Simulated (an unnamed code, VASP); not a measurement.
## BeS: VASP beside the unnamed code

Wanted: the spread between two codes on one cell, functional and k mesh. The cell is taken from a series of runs on this material, whose earlier steps may have relaxed, scaled, displaced or heated it; both programs get it as it stands.

Calculated with the unnamed code; plane waves, with VASP 6.6.1 beside it; LDA.

## (1) Starting point

Symmetry: F-43m, No. 216, cubic system. The conventional cell has a = 4.820 Å, b = 4.820 Å, c = 4.820 Å, α = 90.00°, β = 90.00°, γ = 90.00°. Nearest to Be lie 4 S at 2.09 Å. Nearest to S lie 4 Be at 2.09 Å. Farther neighbours and most contacts between anions are not listed.

Coordinates:

```xyz
2
Lattice="0.0000 2.4101 2.4101 2.4101 0.0000 2.4101 2.4101 2.4101 0.0000" Properties=species:S:1:pos:R:3 pbc="T T T"
Be    0.0000    0.0000    0.0000
S     1.2051    1.2051    1.2051
```

## (2) VASP: zone-centre phonons, LDA

Second derivatives magnify differences that forces hide, and they need a tight electronic threshold.

Lines of VASP's logs that name or quote its potential files are left out.

Input file INCAR:

```
SYSTEM = BeS
PREC = Accurate
ENCUT = 600
EDIFF = 1E-08
NELM = 120
ISMEAR = 0
SIGMA = 0.01
LREAL = .FALSE.
ALGO = Normal
GGA = CA
NBANDS = 10
LORBIT = 11
LWAVE = .FALSE.
LCHARG = .FALSE.
ISIF = 2
IBRION = 8
LEPSILON = .TRUE.
LASPH = .TRUE.
GGA_COMPAT = .FALSE.
EFERMI = MIDGAP
KPAR = 2
```

Input file POSCAR:

```
BeS
1.0
    0.0000000000      2.4101329851      2.4101329851
    2.4101329851      0.0000000000      2.4101329851
    2.4101329851      2.4101329851      0.0000000000
Be S
1 1
Direct
    0.0000000000      0.0000000000      0.0000000000
    0.2500000000      0.2500000000      0.2500000000
```

Input file KPOINTS:

```
Automatic mesh
0
Gamma
8 8 8
0 0 0
```

The projector-augmented-wave data sets are Be and S (LDA family, release 64).

Started as:

```console
$ mpirun -np 2 vasp_std
```

Numbers of over 12 decimals in the logs are rounded to 6 here.

Output:

```text
[banner, memory and clock lines left out]
running    2 mpi-ranks, on    1 nodes
 distrk:  each k-point on    1 cores,    2 groups
 distr:  one band on    1 cores,    1 groups

 POSCAR found type information on POSCAR BeS
 POSCAR found :  2 types and       2 ions
 LDA part: xc-table for (Slater(with rela. corr.)+CA(PZ))
 , standard interpolation
 POSCAR, INCAR and KPOINTS ok, starting setup
 FFT: planning ... GRIDC
 FFT: planning ... GRID_SOFT
 FFT: planning ... GRID
 WAVECAR not read
 entering main loop
       N       E                     dE             d eps       ncg     rms          rms(c)
DAV:   1     0.189663732655E+02    0.18966E+02   -0.42685E+03   596   0.769E+02
DAV:   2    -0.103575103279E+02   -0.29324E+02   -0.27901E+02   838   0.121E+02
DAV:   3    -0.113874376039E+02   -0.10299E+01   -0.10283E+01   712   0.233E+01
DAV:   4    -0.113935701858E+02   -0.61326E-02   -0.61310E-02   750   0.201E+00
DAV:   5    -0.113936121662E+02   -0.41980E-04   -0.41979E-04   696   0.157E-01    0.586E+00
DAV:   6    -0.112113978539E+02    0.18221E+00   -0.13907E-01   652   0.182E+00    0.385E+00
DAV:   7    -0.111411812034E+02    0.70217E-01   -0.15706E-01   668   0.199E+00    0.806E-01
DAV:   8    -0.111409035530E+02    0.27765E-03   -0.66601E-03   692   0.486E-01    0.177E-01
DAV:   9    -0.111408602785E+02    0.43275E-04   -0.27242E-04   716   0.116E-01    0.653E-02
DAV:  10    -0.111408581662E+02    0.21123E-05   -0.22812E-05   726   0.242E-02    0.119E-02
DAV:  11    -0.111408595586E+02   -0.13923E-05   -0.19715E-06   644   0.980E-03    0.665E-03
DAV:  12    -0.111408595655E+02   -0.69416E-08   -0.39720E-08   746   0.150E-03
   1 F= -.11140860E+02 E0= -.11140860E+02  d E =0.000000E+00
 Linear response reoptimize wavefunctions to high precision
DAV:   1    -0.111408595663E+02   -0.75863E-09   -0.16378E-08   678   0.618E-04
DAV:   2    -0.111408595663E+02   -0.77989E-10   -0.27824E-10   370   0.136E-04
 Linear response G [H, r] |phi>, progress :
  Direction:   1
       N       E                     dE             d eps       ncg     rms
RMM:   1    -0.392777705583E+02   -0.39278E+02   -0.46461E+01  1409   0.456E+01
RMM:   2    -0.316034975529E+02    0.76743E+01   -0.22844E+00   969   0.102E+01
RMM:   3    -0.316071321460E+02   -0.36346E-02   -0.28687E-02   986   0.133E+00
RMM:   4    -0.316078757011E+02   -0.74356E-03    0.97367E-04  1022   0.188E-01
RMM:   5    -0.316080335102E+02   -0.15781E-03    0.83367E-05  1033   0.283E-02
RMM:   6    -0.316080425893E+02   -0.90792E-05    0.15482E-05  1054   0.519E-03
RMM:   7    -0.316080450653E+02   -0.24759E-05   -0.13842E-05  1058   0.119E-03
RMM:   8    -0.316080450799E+02   -0.14607E-07   -0.64383E-06   944   0.529E-04
RMM:   9    -0.316080452698E+02   -0.18994E-06   -0.15510E-05   888   0.411E-04
RMM:  10    -0.316080451794E+02    0.90404E-07   -0.19667E-05   787   0.393E-04
RMM:  11    -0.316080449628E+02    0.21661E-06   -0.50274E-05   682   0.392E-04
RMM:  12    -0.316080452219E+02   -0.25907E-06   -0.20700E-05   597   0.394E-04
 Linear response G [H, r] |phi>, progress :
  Direction:   2
       N       E                     dE             d eps       ncg     rms
RMM:   1    -0.365298281050E+02   -0.36530E+02   -0.35229E+01  1402   0.446E+01
RMM:   2    -0.326005239557E+02    0.39293E+01   -0.17117E+00   963   0.933E+00
RMM:   3    -0.326155321216E+02   -0.15008E-01   -0.21339E-02   988   0.123E+00
RMM:   4    -0.326163420320E+02   -0.80991E-03    0.10116E-03  1016   0.179E-01
RMM:   5    -0.326164967540E+02   -0.15472E-03    0.95093E-05  1032   0.277E-02
RMM:   6    -0.326165054683E+02   -0.87143E-05    0.30958E-05  1050   0.521E-03
RMM:   7    -0.326165078865E+02   -0.24182E-05    0.75998E-06  1051   0.125E-03
RMM:   8    -0.326165081094E+02   -0.22286E-06    0.47093E-06   937   0.580E-04
RMM:   9    -0.326165079489E+02    0.16049E-06   -0.89914E-06   894   0.463E-04
RMM:  10    -0.326165078663E+02    0.82600E-07   -0.39021E-05   783   0.444E-04
RMM:  11    -0.326165078519E+02    0.14327E-07   -0.20690E-05   685   0.443E-04
RMM:  12    -0.326165077528E+02    0.99118E-07   -0.86354E-05   601   0.447E-04
 Linear response G [H, r] |phi>, progress :
  Direction:   3
       N       E                     dE             d eps       ncg     rms
RMM:   1    -0.252437270655E+02   -0.25244E+02    0.75832E+01  1361   0.442E+01
RMM:   2    -0.222162109444E+02    0.30275E+01   -0.22468E+00   949   0.960E+00
RMM:   3    -0.222164918215E+02   -0.28088E-03   -0.49763E-02   955   0.139E+00
RMM:   4    -0.222164509906E+02    0.40831E-04   -0.72305E-04  1014   0.203E-01
RMM:   5    -0.222164655878E+02   -0.14597E-04   -0.25030E-05  1013   0.305E-02
RMM:   6    -0.222164660927E+02   -0.50494E-06   -0.60631E-07  1035   0.559E-03
RMM:   7    -0.222164661038E+02   -0.11096E-07    0.35501E-07  1018   0.127E-03
RMM:   8    -0.222164661658E+02   -0.61975E-07    0.43633E-07   917   0.574E-04
RMM:   9    -0.222164661996E+02   -0.33876E-07   -0.53115E-07   859   0.451E-04
[...]
RMM:  12    -0.222164662029E+02   -0.10298E-07   -0.31114E-05   574   0.430E-04
 Linear response to external field (no local field effect), progress :
  Direction:   1
       N       E                     dE             d eps       ncg     rms          rms(c)
RMM:   1    -0.450829305303E+00   -0.45083E+00   -0.17075E+00  1335   0.294E+00
[...]
RMM:  11    -0.369508837921E+00    0.70157E-07    0.14787E-08  2039   0.440E-05    0.134E-05
RMM:  12    -0.369508740699E+00    0.97221E-07    0.93107E-09  1492   0.486E-05    0.109E-06
 change of polarisation eV/A/(eV/A) component  1 :     0.686     0.164     0.098
 dielectric tensor                  component  1 :     5.435     1.061     0.634
 Linear response to external field, progress :
  Direction:   2
       N       E                     dE             d eps       ncg     rms          rms(c)
RMM:   1    -0.380981284185E+00   -0.38098E+00   -0.14071E+00  4372   0.273E+00
RMM:   2    -0.386646554967E+00   -0.56653E-02   -0.47341E-03  3120   0.447E-01    0.136E+00
RMM:   3    -0.355735067622E+00    0.30911E-01   -0.22933E-02  3089   0.740E-01    0.709E-01
RMM:   4    -0.362364514743E+00   -0.66294E-02   -0.11334E-02  3192   0.542E-01    0.195E-01
RMM:   5    -0.369200755880E+00   -0.68362E-02   -0.38061E-04  3165   0.131E-01    0.502E-02
RMM:   6    -0.369186309861E+00    0.14446E-04   -0.61050E-06  3344   0.174E-02    0.317E-02
RMM:   7    -0.369478995943E+00   -0.29269E-03   -0.28166E-06  3278   0.867E-03    0.484E-03
RMM:   8    -0.369505737146E+00   -0.26741E-04   -0.60573E-08  3361   0.200E-03    0.605E-04
RMM:   9    -0.369508624413E+00   -0.28873E-05   -0.45695E-08  3483   0.538E-04    0.111E-04
RMM:  10    -0.369508692973E+00   -0.68559E-07   -0.24131E-08  3101   0.114E-04    0.620E-05
RMM:  11    -0.369508623182E+00    0.69791E-07   -0.26624E-08  2029   0.450E-05    0.136E-05
RMM:  12    -0.369508527038E+00    0.96144E-07   -0.74614E-08  1474   0.498E-05    0.108E-06
 change of polarisation eV/A/(eV/A) component  2 :     0.154     0.686     0.082
 dielectric tensor                  component  2 :     0.994     5.435     0.529
 Linear response to external field, progress :
  Direction:   3
       N       E                     dE             d eps       ncg     rms          rms(c)
RMM:   1    -0.380979732560E+00   -0.38098E+00   -0.14071E+00  4372   0.273E+00
RMM:   2    -0.386646554037E+00   -0.56668E-02   -0.47335E-03  3123   0.447E-01    0.136E+00
RMM:   3    -0.355734301148E+00    0.30912E-01   -0.22919E-02  3087   0.740E-01    0.709E-01
RMM:   4    -0.362364105563E+00   -0.66298E-02   -0.11327E-02  3189   0.542E-01    0.195E-01
RMM:   5    -0.369201625108E+00   -0.68375E-02   -0.37942E-04  3167   0.131E-01    0.502E-02
RMM:   6    -0.369186681262E+00    0.14944E-04   -0.59802E-06  3344   0.173E-02    0.319E-02
RMM:   7    -0.369478665785E+00   -0.29198E-03   -0.28343E-06  3276   0.874E-03    0.487E-03
RMM:   8    -0.369505674816E+00   -0.27009E-04   -0.93408E-09  3364   0.202E-03    0.629E-04
RMM:   9    -0.369508586565E+00   -0.29117E-05   -0.94562E-09  3486   0.544E-04    0.108E-04
RMM:  10    -0.369508693792E+00   -0.10723E-06    0.63495E-09  3110   0.114E-04    0.609E-05
RMM:  11    -0.369508624777E+00    0.69015E-07    0.32502E-08  2043   0.443E-05    0.136E-05
RMM:  12    -0.369508525584E+00    0.99193E-07    0.14395E-07  1489   0.489E-05    0.109E-06
 change of polarisation eV/A/(eV/A) component  3 :     0.120     0.142     0.686
 dielectric tensor                  component  3 :     0.774     0.921     5.435
 Linear response DOF=           2
 Linear response progress:
  Degree of freedom:   1/  2
       N       E                     dE             d eps       ncg     rms          rms(c)
RMM:   1    -0.102886492748E-01   -0.10289E-01   -0.10742E-02  4536   0.663E-01
RMM:   2    -0.878725258402E-02    0.15014E-02   -0.61375E-04  3044   0.161E-01    0.879E-02
RMM:   3    -0.872376928852E-02    0.63483E-04   -0.12857E-04  3136   0.481E-02    0.482E-02
RMM:   4    -0.880879981207E-02   -0.85031E-04   -0.13768E-04  3097   0.478E-02    0.654E-03
RMM:   5    -0.881047708385E-02   -0.16773E-05   -0.29585E-05  3232   0.830E-03    0.136E-03
RMM:   6    -0.880933269823E-02    0.11444E-05   -0.70839E-07  3233   0.141E-03    0.587E-04
RMM:   7    -0.880737639937E-02    0.19563E-05    0.51597E-07  3268   0.631E-04    0.924E-05
RMM:   8    -0.880746950940E-02   -0.93110E-07   -0.27101E-07  3376   0.925E-05    0.253E-05
RMM:   9    -0.880739081844E-02    0.78691E-07    0.96641E-08  3436   0.304E-05    0.530E-06
RMM:  10    -0.880739903415E-02   -0.82157E-08    0.36339E-08  3508   0.133E-05    0.295E-06
 first order change of Fermi-energy  -0.11669E+01
 force on displaced ion       1 direction 1 :  -8.642  -0.000  -0.000
 Born effective charge ion    1 direction 1 :   1.562   0.000   0.000
 Linear response progress:
  Degree of freedom:   2/  2
       N       E                     dE             d eps       ncg     rms          rms(c)
RMM:   1    -0.100523931571E+00   -0.10052E+00    0.21849E-02  4120   0.217E+00
RMM:   2    -0.998975819305E-01    0.62635E-03   -0.83817E-04  2996   0.251E-01    0.135E-01
RMM:   3    -0.100415321792E+00   -0.51774E-03   -0.43343E-05  3085   0.543E-02    0.727E-02
RMM:   4    -0.101114716972E+00   -0.69940E-03   -0.46388E-05  3101   0.433E-02    0.158E-02
RMM:   5    -0.101102393038E+00    0.12324E-04    0.83926E-07  3194   0.134E-02    0.804E-03
RMM:   6    -0.101103315344E+00   -0.92231E-06   -0.17247E-07  3332   0.159E-03    0.747E-03
RMM:   7    -0.101117617897E+00   -0.14303E-04   -0.12786E-06  3142   0.194E-03    0.403E-03
RMM:   8    -0.101112778718E+00    0.48392E-05   -0.94990E-07  3310   0.402E-04    0.131E-03
RMM:   9    -0.101111746097E+00    0.10326E-05   -0.86588E-07  3282   0.136E-04    0.879E-04
RMM:  10    -0.101110042611E+00    0.17035E-05   -0.84151E-07  3184   0.201E-04    0.262E-04
RMM:  11    -0.101109740932E+00    0.30168E-06   -0.99294E-07  3506   0.770E-05    0.122E-04
RMM:  12    -0.101109476532E+00    0.26440E-06   -0.12081E-06  3425   0.579E-05    0.168E-05
RMM:  13    -0.101109426709E+00    0.49823E-07   -0.12039E-06  3666   0.401E-05    0.137E-06
RMM:  14    -0.101109417116E+00    0.95935E-08   -0.86693E-07  3420   0.344E-05    0.181E-06
RMM:  15    -0.101109418655E+00   -0.15396E-08   -0.83484E-07  2528   0.332E-05    0.136E-06
RMM:  16    -0.101109421942E+00   -0.32872E-08   -0.82502E-07  1941   0.332E-05    0.622E-07
RMM:  17    -0.101109423476E+00   -0.15341E-08   -0.81381E-07  1907   0.332E-05    0.199E-07
RMM:  18    -0.101109423829E+00   -0.35305E-09   -0.81216E-07  1859   0.331E-05    0.551E-08
 first order change of Fermi-energy   0.11672E+01
 force on displaced ion       2 direction 1 :  -8.647  -0.000  -0.000
 Born effective charge ion    2 direction 1 :  -1.572   0.000   0.000
 Born effective charges drift removed
 Linear response finished
```

OUTCAR, selected parts (step 2):

```text
ion  position               nearest neighbor table
   1  0.000  0.000  0.000-   2 2.09   2 2.09   2 2.09   2 2.09
   2  0.250  0.250  0.250-   1 2.09   1 2.09   1 2.09   1 2.09

  LATTYP: Found a face centered cubic cell.
 ALAT       =     4.8202659702

 Subroutine GETGRP returns: Found 24 space group operations
 (whereof 24 operations were pure point group operations)

The static configuration has the point symmetry T_d .

 Found     29 irreducible k-points:

   k-points           NKPTS =     29   k-points in BZ     NKDIM =     29   number of bands    NBANDS=     10

   dimension x,y,z NGX =    28 NGY =   28 NGZ =   28
   dimension x,y,z NGXF=    56 NGYF=   56 NGZF=   56

   ENCUT  =  600.0 eV  44.10 Ry    6.64 a.u.   6.81  6.81  6.81*2*pi/ulx,y,z

   NELECT =       8.0000    total number of electrons

 k-points in reciprocal lattice and weights: Automatic mesh
   0.00000000  0.00000000  0.00000000       0.002
   0.12500000  0.00000000  0.00000000       0.016
   0.25000000  0.00000000  0.00000000       0.016
   0.37500000  0.00000000  0.00000000       0.016
   0.50000000  0.00000000  0.00000000       0.008
   0.12500000  0.12500000  0.00000000       0.012
   0.25000000  0.12500000  0.00000000       0.047
   0.37500000  0.12500000  0.00000000       0.047
   0.50000000  0.12500000  0.00000000       0.047
[...]
-0.37500000  0.50000000  0.12500000       0.023
  -0.25000000  0.50000000  0.25000000       0.012

 average (electrostatic) potential at core
       1 -31.5729       2 -86.5885

  Total       -0.2478377     -0.2478377     -0.2478377      0.0000000      0.0000000      0.0000000
  in kB      -14.1815911    -14.1815911    -14.1815911      0.0000000      0.0000000      0.0000000
  external PRESSURE =     -14.1815911 kB  Pullay stress =       0.0000000 kB

  energy-cutoff  :      600.00
  volume of cell :       28.00
      direct lattice vectors                 reciprocal lattice vectors
     0.000000000  2.410132985  2.410132985    -0.207457432  0.207457432  0.207457432
     2.410132985  0.000000000  2.410132985     0.207457432 -0.207457432  0.207457432
     2.410132985  2.410132985  0.000000000     0.207457432  0.207457432 -0.207457432

 POSITION                                       TOTAL-FORCE (eV/Angst)
 -----------------------------------------------------------------------------------
      0.00000      0.00000      0.00000        -0.000000      0.000000     -0.000000
      1.20507      1.20507      1.20507         0.000000     -0.000000      0.000000
 -----------------------------------------------------------------------------------
    total drift:                                0.000000      0.000000      0.000000

 MACROSCOPIC STATIC DIELECTRIC TENSOR (including local field effects in DFT)
 ------------------------------------------------------
           5.434786     0.000000    -0.000000
           0.000000     5.434786    -0.000000
          -0.000000     0.000000     5.434786
 ------------------------------------------------------

 PIEZOELECTRIC TENSOR (including local field effects)  for field in x, y, z        (C/m^2)
          XX          YY          ZZ          XY          YZ          ZX
  --------------------------------------------------------------------------------
  x    -0.00000    -0.00000     0.00000    -0.00000    -0.62932     0.00000
  y    -0.00000    -0.00000     0.00000     0.00000    -0.00000    -0.62932
  z    -0.00000     0.00000     0.00000    -0.62932     0.00000     0.00000

 BORN EFFECTIVE CHARGES (including local field effects) (in |e|, cummulative output)
 ---------------------------------------------------------------------------------
 ion    1
    1     1.56635    -0.00000    -0.00000
    2    -0.00000     1.56635     0.00000
    3     0.00000    -0.00000     1.56635
 ion    2
    1    -1.56635     0.00000     0.00000
    2     0.00000    -1.56635     0.00000
    3    -0.00000     0.00000    -1.56635

 Eigenvectors and eigenvalues of the dynamical matrix
 ----------------------------------------------------

   1 f  =   17.327546 THz   108.872184 2PiTHz  577.984728 cm-1    71.660941 meV
             X         Y         Z           dx          dy          dz
      0.000000  0.000000  0.000000     0.883458    0.000000    0.000000
      1.205066  1.205066  1.205066    -0.468511    0.000000    0.000000

   2 f  =   17.327546 THz   108.872184 2PiTHz  577.984728 cm-1    71.660941 meV
             X         Y         Z           dx          dy          dz
      0.000000  0.000000  0.000000    -0.000000   -0.883458   -0.000000
      1.205066  1.205066  1.205066    -0.000000    0.468511    0.000000

   3 f  =   17.327546 THz   108.872184 2PiTHz  577.984728 cm-1    71.660941 meV
             X         Y         Z           dx          dy          dz
      0.000000  0.000000  0.000000    -0.000000   -0.000000    0.883458
      1.205066  1.205066  1.205066    -0.000000    0.000000   -0.468511

   4 f/i=    0.002001 THz     0.012573 2PiTHz    0.066746 cm-1     0.008275 meV
             X         Y         Z           dx          dy          dz
      0.000000  0.000000  0.000000    -0.128994   -0.431536    0.128994
      1.205066  1.205066  1.205066    -0.243241   -0.813736    0.243241

   5 f/i=    0.002001 THz     0.012573 2PiTHz    0.066746 cm-1     0.008275 meV
             X         Y         Z           dx          dy          dz
      0.000000  0.000000  0.000000    -0.305142    0.182425    0.305142
      1.205066  1.205066  1.205066    -0.575398    0.343994    0.575398

   6 f/i=    0.002001 THz     0.012573 2PiTHz    0.066746 cm-1     0.008275 meV
             X         Y         Z           dx          dy          dz
      0.000000  0.000000  0.000000     0.331287    0.000000    0.331287
      1.205066  1.205066  1.205066     0.624699    0.000000    0.624699

 MACROSCOPIC STATIC DIELECTRIC TENSOR IONIC CONTRIBUTION
 ------------------------------------------------------
           1.834238    -0.000000     0.000000
          -0.000000     1.834238    -0.000000
           0.000000    -0.000000     1.834238
 ------------------------------------------------------

 ELASTIC MODULI CONTR FROM IONIC RELAXATION (kBar)
 Direction    XX          YY          ZZ          XY          YZ          ZX
 --------------------------------------------------------------------------------
 XX          -0.0000     -0.0000     -0.0000     -0.0000     -0.0000     -0.0000
 YY          -0.0000     -0.0000     -0.0000     -0.0000     -0.0000     -0.0000
 ZZ          -0.0000     -0.0000     -0.0000     -0.0000     -0.0000     -0.0000
 XY          -0.0000     -0.0000     -0.0000   -136.2539      0.0000      0.0000
 YZ          -0.0000     -0.0000     -0.0000      0.0000   -136.2539      0.0000
 ZX          -0.0000     -0.0000     -0.0000      0.0000      0.0000   -136.2539
 --------------------------------------------------------------------------------

 PIEZOELECTRIC TENSOR IONIC CONTR  for field in x, y, z        (C/m^2)
          XX          YY          ZZ          XY          YZ          ZX
  --------------------------------------------------------------------------------
  x     0.00000     0.00000     0.00000    -0.00000     0.47041    -0.00000
  y     0.00000     0.00000     0.00000     0.00000    -0.00000     0.47041
  z     0.00000     0.00000     0.00000     0.47041     0.00000    -0.00000
```

[end of part 1 of 2]

[Lines on the potential files, build, host, timing and source positions are cut from VASP's logs without a mark.]

[Logs are printed without paths, hosts, clocks, repeated set-up lines and the standing remarks that a program may print on its own settings, such as how far it seeks lower states.]

[Hosts, paths, dates, database ids (printed as entryN), source tags and the programs' standing remarks are cut or masked in the printed files.]

[VASP runs that did not converge can be left out without a line of their own.]
